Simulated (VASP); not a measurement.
Set up this calculation in VASP 6.6.1, as the native input.

```yaml
Task: single point
Functional: r2SCAN
Potentials_or_basis: VASP PAW PBE potentials, release 64 (Cs_sv, Li_sv, Sc_sv, Cl)
Cutoff: 520 eV
k_mesh: 6 × 6 × 6
Occupations: fermi-dirac, width 0.02 eV
Spin: no spin polarisation
Dipole_correction: no
Further_INCAR_settings: LREAL = Auto; ALGO = Normal; EDIFF = 1e-06; NBANDS = 90
```

Cs2LiScCl6:

```
CELL_PARAMETERS angstrom
3.65749 2.11165 12.00672
-3.65749 2.11165 12.00672
0.00000 -4.22331 12.00672
ATOMIC_POSITIONS crystal
Cs 0.12620 0.12620 0.12620
Cs 0.87380 0.87380 0.87380
Cs 0.28907 0.28907 0.28907
Cs 0.71093 0.71093 0.71093
Li 0.41075 0.41075 0.41075
Li 0.58925 0.58925 0.58925
Sc 0.50000 0.50000 0.50000
Sc 0.00000 0.00000 0.00000
Cl 0.61538 0.14468 0.61538
Cl 0.61538 0.61538 0.14468
Cl 0.14468 0.61538 0.61538
Cl 0.38462 0.85532 0.38462
Cl 0.85532 0.38462 0.38462
Cl 0.38462 0.38462 0.85532
Cl 0.79867 0.28329 0.79867
Cl 0.79867 0.79867 0.28329
Cl 0.28329 0.79867 0.79867
Cl 0.20133 0.71671 0.20133
Cl 0.71671 0.20133 0.20133
Cl 0.20133 0.20133 0.71671
```

One way to write it, as run:

POSCAR

```
Cs2LiScCl6
1.0
    3.6574936200      2.1116549300     12.0067224400
   -3.6574936200      2.1116549300     12.0067224400
    0.0000000000     -4.2233098500     12.0067224400
Cs Li Sc Cl
4 2 2 12
Direct
    0.1261960600      0.1261960600      0.1261960600
    0.8738039400      0.8738039400      0.8738039400
    0.2890665100      0.2890665100      0.2890665100
    0.7109334900      0.7109334900      0.7109334900
    0.4107489700      0.4107489700      0.4107489700
    0.5892510300      0.5892510300      0.5892510300
    0.5000000000      0.5000000000      0.5000000000
    0.0000000000      0.0000000000      0.0000000000
    0.6153830300      0.1446795100      0.6153830300
    0.6153830300      0.6153830300      0.1446795100
    0.1446795100      0.6153830300      0.6153830300
    0.3846169700      0.8553204900      0.3846169700
    0.8553204900      0.3846169700      0.3846169700
    0.3846169700      0.3846169700      0.8553204900
    0.7986709700      0.2832873400      0.7986709700
    0.7986709700      0.7986709700      0.2832873400
    0.2832873400      0.7986709700      0.7986709700
    0.2013290300      0.7167126600      0.2013290300
    0.7167126600      0.2013290300      0.2013290300
    0.2013290300      0.2013290300      0.7167126600
```

INCAR.step1

```
PREC     = Accurate       # precision mode
ENCUT    = 520            # plane-wave cutoff, eV
ISMEAR   = -1             # smearing method
SIGMA    = 0.02           # smearing width, eV
LREAL    = Auto         
LASPH    = T              # aspherical terms in the spheres
NELM     = 60             # most SCF steps
NBANDS   = 90             # bands
GGA      = PE             # functional
ALGO     = Normal         # electronic algorithm
EDIFF    = 1E-4           # SCF threshold, eV
LWAVE    = T              # write WAVECAR
LCHARG   = F              # write CHGCAR
LUSENCCL = F
```

INCAR.step2

```
PREC     = Accurate       # precision mode
ENCUT    = 520            # plane-wave cutoff, eV
EDIFF    = 1E-6           # SCF threshold, eV
ISMEAR   = -1             # smearing method
SIGMA    = 0.02           # smearing width, eV
LREAL    = Auto         
LASPH    = T              # aspherical terms in the spheres
NELM     = 60             # most SCF steps
ALGO     = Normal         # electronic algorithm
ISIF     = 2              # what is computed and relaxed
LWAVE    = F              # write WAVECAR
LCHARG   = F              # write CHGCAR
METAGGA  = R2SCAN         # meta-GGA
LMIXTAU  = T            
NBANDS   = 90             # bands
ISTART   = 1            
LUSENCCL = F
```

KPOINTS

```
regular mesh
0
Gamma
  6 6 6
```

Potentials or basis: VASP PAW PBE potentials, release 64 (Cs_sv, Li_sv, Sc_sv, Cl).

Launch:

```bash
$ cat potpaw_PBE.64/Cs_sv/POTCAR potpaw_PBE.64/Li_sv/POTCAR potpaw_PBE.64/Sc_sv/POTCAR potpaw_PBE.64/Cl/POTCAR > POTCAR
$ cp INCAR.step1 INCAR
$ mpirun -np 1 vasp_std > vasp.out
$ cp INCAR.step2 INCAR
$ mpirun -np 1 vasp_std > vasp.out
```

It gave:

```yaml
Largest_force: 0.038 eV/Å
Band_gap_on_the_k_mesh: 4.31 eV
```

Caveat: the PAW data sets were made with another functional, which shifts forces and pressure a little; spin-orbit coupling is left out, which moves the levels of the heavy elements.

Wall time 21 min on 1 × NVIDIA H100 80GB with 1 thread of Intel(R) Xeon(R) Platinum 8481C CPU @ 2.70GHz (Sapphire Rapids), on a shared host, peak memory 2.9 GiB.
